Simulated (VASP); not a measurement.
# Sb2Mo in VASP: single point with PBE

Aim: the single point of Sb2Mo with PBE.

All numbers are computed with VASP 6.6.1; they aren't measurements. Logs are shortened: lines on timing, memory, paths and dates and some standing lists are left out, and cuts for length are marked.

## 1. The cell of the first run

The cell holds a slab with vacuum, 6 atoms: a = 6.722 Å, b = 3.253 Å, c = 36.300 Å, α = 90.00°, β = 89.17°, γ = 90.00°.

## 2. Single point, PBE

File INCAR:

```
PREC     = Accurate       # precision mode
ENCUT    = 520            # plane-wave cutoff, eV
EDIFF    = 1E-6           # SCF threshold, eV
ISMEAR   = 0              # smearing method
SIGMA    = 0.1            # smearing width, eV
LREAL    = False          # projectors in reciprocal space
LASPH    = True           # aspherical terms in the spheres
NELM     = 100            # most SCF steps
ALGO     = Normal         # electronic algorithm
ISIF     = 2              # what is computed and relaxed
LWAVE    = False          # write WAVECAR
LCHARG   = True           # write CHGCAR
GGA      = PE             # functional
LELF     = True           # ELF
LVHAR    = True         
NBANDS   = 33             # bands
```

File KPOINTS:

```
regular mesh
0
Gamma
  4 6 1
```

File POSCAR:

```
Sb2Mo
1.0
    6.7219556298      0.0000000000      0.0556649204
    0.0000000000      3.2532664762      0.0000000000
    0.2264028197      0.0000000000     36.2989860438
Sb Mo
4 2
Direct
    0.0271082232      0.7500000000      0.4368546158
    0.9728917768      0.2500000000      0.5631453842
    0.5754434084      0.2500000000      0.4669031714
    0.4245565916      0.7500000000      0.5330968286
    0.8388224026      0.7500000000      0.5071094448
    0.1611775974      0.2500000000      0.4928905552
```

Potentials or basis: VASP PAW PBE potentials, release 64 (Sb, Mo_sv).

On the command line:

```
> cat potpaw_PBE.64/Sb/POTCAR potpaw_PBE.64/Mo_sv/POTCAR > POTCAR
> mpirun -np 1 vasp_std > vasp.out
```

OUTCAR:

```text
PREC = Accurate
   ENCUT = 520
   EDIFF = 1E-6
   ISMEAR = 0
   LREAL = False
   LASPH = True
   NELM = 100
   ISIF = 2
   GGA = PE

 ion  position               nearest neighbor table
   1  0.027  0.750  0.437-   6 2.77   6 2.77   5 2.83   3 3.60   3 3.60
   2  0.973  0.250  0.563-   5 2.77   5 2.77   6 2.83   4 3.60   4 3.60
   3  0.575  0.250  0.467-   5 2.83   5 2.83   6 2.93   4 3.06   4 3.06   1 3.60   1 3.60
   4  0.425  0.750  0.533-   6 2.83   6 2.83   5 2.93   3 3.06   3 3.06   2 3.60   2 3.60
   5  0.839  0.750  0.507-   6 2.75   6 2.75   2 2.77   2 2.77   3 2.83   3 2.83   1 2.83   4 2.93

   6  0.161  0.250  0.493-   5 2.75   5 2.75   1 2.77   1 2.77   4 2.83   4 2.83   2 2.83   3 2.93

  LATTYP: Found a simple monoclinic cell.
 ALAT       =     6.7221861081
 B/A-ratio  =     0.4839595965
 C/A-ratio  =     5.3999832062
 COS(beta)  =    -0.0145174467

  Lattice vectors:

 A1 = (   6.7219556298,   0.0000000000,   0.0556649204)
 A2 = (   0.0000000000,  -3.2532664762,   0.0000000000)
 A3 = (  -0.2264028197,   0.0000000000, -36.2989860438)

Analysis of symmetry for initial positions (statically):
=====================================================================
 Subroutine PRICEL returns:
 Original cell was already a primitive cell.

 Routine SETGRP: Setting up the symmetry group for a
 simple monoclinic supercell.

 Subroutine GETGRP returns: Found  4 space group operations
 (whereof  2 operations were pure point group operations)
 out of a pool of  4 trial point group operations.

The static configuration has the point symmetry S_2 .
 The point group associated with its full space group is C_2h.

Analysis of symmetry for dynamics (positions and initial velocities):
=====================================================================
 Subroutine PRICEL returns:
 Original cell was already a primitive cell.

 Routine SETGRP: Setting up the symmetry group for a
 simple monoclinic supercell.

 Subroutine GETGRP returns: Found  4 space group operations
 (whereof  2 operations were pure point group operations)
 out of a pool of  4 trial point group operations.

The dynamic configuration has the point symmetry S_2 .
 The point group associated with its full space group is C_2h.

 Subroutine INISYM returns: Found  4 space group operations
 (whereof  2 operations are pure point group operations),
 and found     1 'primitive' translations

----------------------------------------------------------------------------------------
[... 91 lines left out ...]
   NSW    =      0    number of steps for IOM
   IBRION =     -1    ionic relax: 0-MD 1-quasi-New 2-CG
   NFREE  =      0    steps in history (QN), initial steepest desc. (CG)
   ISIF   =      2    stress and relaxation
   ISYM   =      2    0-nonsym 1-usesym 2-fastsym
   POTIM  = 0.5000    time-step for ionic-motion
   TEBEG  =    0.0;   TEEND  =   0.0 temperature during run
   PSTRESS=    0.0 pullay stress
   NELECT =      48.0000    total number of electrons
   NUPDOWN=      -1.0000    fix difference up-down
   EMIN   =  10.00;   EMAX   =-10.00  energy-range for DOS
   EFERMI =   0.00;   METHOD = LEGACY
   ISMEAR =     0;   SIGMA  =   0.10  broadening in eV -4-tet -1-fermi 0-gaus
   EFERMI_NEDOS =   21; number of points for ismear=-14 and -15
   IALGO  =     38    algorithm
   IMIX   =      4    mixing-type and parameters
     AMIX     =   0.40;   BMIX     =  1.00
     AMIX_MAG =   1.60;   BMIX_MAG =  1.00
  volume/ion in A,a.u.               =     132.29       892.76
  Fermi-wavevector in a.u.,A,eV,Ry     =   0.642578  1.214297  5.617941  0.412907
  Thomas-Fermi vector in A             =   1.709295
   LORBIT       =      0    0 simple, 1 ext, 2 COOP (PROOUT), +10 PAW based schemes
   GGA     = PE    functional components
   LHFCALC =     F    Hartree Fock is set to
   AEXX    =    0.0000 exact exchange contribution
   IVDW    =     0    specifies the selected vdW correction
   LEPSILON=     F    determine dielectric tensor
   LRPA    =     F    only Hartree local field effects (RPA)
 non-spin polarized calculation
 Gauss-broadening in eV      SIGMA  =   0.10
  energy-cutoff  :      520.00
  volume of cell :      793.76
 maximum number of plane-waves:     21540
 NGX is ok and might be reduce to    50
   NGX = 25   NGY = 13   NGZ =135

 number of electron      47.9999998 magnetization

 Free energy of the ion-electron system (eV)
  ---------------------------------------------------
  ext. energy  EPLUGINS =         0.00000000
  ---------------------------------------------------
  free energy    TOTEN  =       -37.43658554 eV

  energy without entropy =      -37.41960854  energy(sigma->0) =      -37.42809704

 E-fermi :  -2.0878     XC(G=0):  -2.3238

 val. band max:       -2.2096210842   @ k =   0.2500   0.1667  -0.0000
 cond. band min:      -2.0796047818   @ k =   0.0000   0.5000   0.0000
 fundamental gap:      0.1300163024
 Fermi energy:        -2.0877804047

 k-point     1 :       0.0000    0.0000    0.0000
  band No.  band energies     occupation
      1     -62.8898      2.00000
      2     -62.7879      2.00000
      3     -37.2515      2.00000
      4     -37.0382      2.00000
      5     -36.9456      2.00000
      6     -36.9231      2.00000
[... 421 lines left out ...]
     32       0.5693      0.00000
     33       2.1077      0.00000

------------------------ aborting loop because EDIFF is reached ----------------------------------------

  FORCE on cell =-STRESS in cart. coord.  units (eV):
  Direction    XX          YY          ZZ          XY          YZ          ZX
  --------------------------------------------------------------------------------------
  -------------------------------------------------------------------------------------
  Total       -0.1253793     -0.0274566      0.1429774      0.0000000      0.0000000     -0.0520918
  in kB       -0.2530748     -0.0554205      0.2885962      0.0000000      0.0000000     -0.1051459
  external PRESSURE =      -0.0066330 kB  Pullay stress =       0.0000000 kB

 VOLUME and BASIS-vectors are now :
 -----------------------------------------------------------------------------
  energy-cutoff  :      520.00
  volume of cell :      793.76
      direct lattice vectors                 reciprocal lattice vectors
     6.721955630  0.000000000  0.055664920     0.148773915  0.000000000 -0.000927928
     0.000000000  3.253266476  0.000000000     0.000000000  0.307383366  0.000000000
     0.226402820  0.000000000 36.298986044    -0.000228147  0.000000000  0.027550402

 POSITION                                       TOTAL-FORCE (eV/Angst)
 -----------------------------------------------------------------------------------
      0.28113      2.43995     15.85889         0.015791      0.000000     -0.017362
      6.66723      0.81332     20.49576        -0.015791      0.000000      0.017362
      3.97381      0.81332     16.98014        -0.015529      0.000000     -0.034950
      2.97455      2.43995     19.37451         0.015529      0.000000      0.034950
      5.75334      2.43995     18.45425        -0.030391      0.000000      0.004856
      1.19502      0.81332     17.90040         0.030391      0.000000     -0.004856
 -----------------------------------------------------------------------------------
    total drift:                                0.000000      0.000000      0.000000

  FREE ENERGIE OF THE ION-ELECTRON SYSTEM (eV)
  ---------------------------------------------------
  free  energy   TOTEN  =       -37.4365855380 eV

  energy  without entropy=      -37.4196085373  energy(sigma->0) =      -37.42809704
```

OSZICAR:

```text
N       E                     dE             d eps       ncg     rms          rms(c)
DAV:   1     0.388965414360E+03    0.38897E+03   -0.19746E+04  1000   0.102E+03
DAV:   2     0.109162408995E+01   -0.38787E+03   -0.37192E+03  1105   0.231E+02
DAV:   3    -0.370809287305E+02   -0.38173E+02   -0.36401E+02  1038   0.703E+01
DAV:   4    -0.388934981658E+02   -0.18126E+01   -0.17760E+01  1070   0.153E+01
[... 14 lines left out ...]
DAV:  19    -0.374365593936E+02   -0.33803E-04   -0.11860E-06   698   0.303E-03    0.971E-04
DAV:  20    -0.374365746000E+02   -0.15206E-04   -0.48178E-07   652   0.167E-03    0.315E-04
DAV:  21    -0.374365823348E+02   -0.77348E-05   -0.23398E-07   593   0.102E-03    0.227E-04
DAV:  22    -0.374365846609E+02   -0.23261E-05   -0.63600E-08   583   0.617E-04    0.695E-05
DAV:  23    -0.374365855380E+02   -0.87707E-06   -0.22726E-08   533   0.312E-04
   1 F= -.37436586E+02 E0= -.37428097E+02  d E =-.169770E-01
```

stdout:

```text
POSCAR found type information on POSCAR SbMo
 POSCAR found :  2 types and       6 ions
 scaLAPACK will be used
 LDA part: xc-table for (Slater+PW92), standard interpolation
 POSCAR, INCAR and KPOINTS ok, starting setup
 FFT: planning ... GRIDC
 FFT: planning ... GRID_SOFT
 FFT: planning ... GRID
 WAVECAR not read
 entering main loop
```

It took 6.5 min on 1 thread of AMD EPYC 7R43 (Zen 3), shared host; peak memory 0.79 GiB.

Results:

```yaml
Free_energy: -37.4366 eV
Largest_force: 0.038 eV/Å
Band_gap_on_the_k_mesh: zero (band 24 reaches -1.67 eV, above the bottom of band 25 at -2.49 eV)
```

Forces in eV/Å, atoms in the order of the input:
```
Sb   0.016  0.000 -0.017
Sb  -0.016  0.000  0.017
Sb  -0.016  0.000 -0.035
Sb   0.016  0.000  0.035
Mo  -0.030  0.000  0.005
Mo   0.030  0.000 -0.005
```

Caveat: spin-orbit coupling is left out, which moves the levels of the heavy elements.
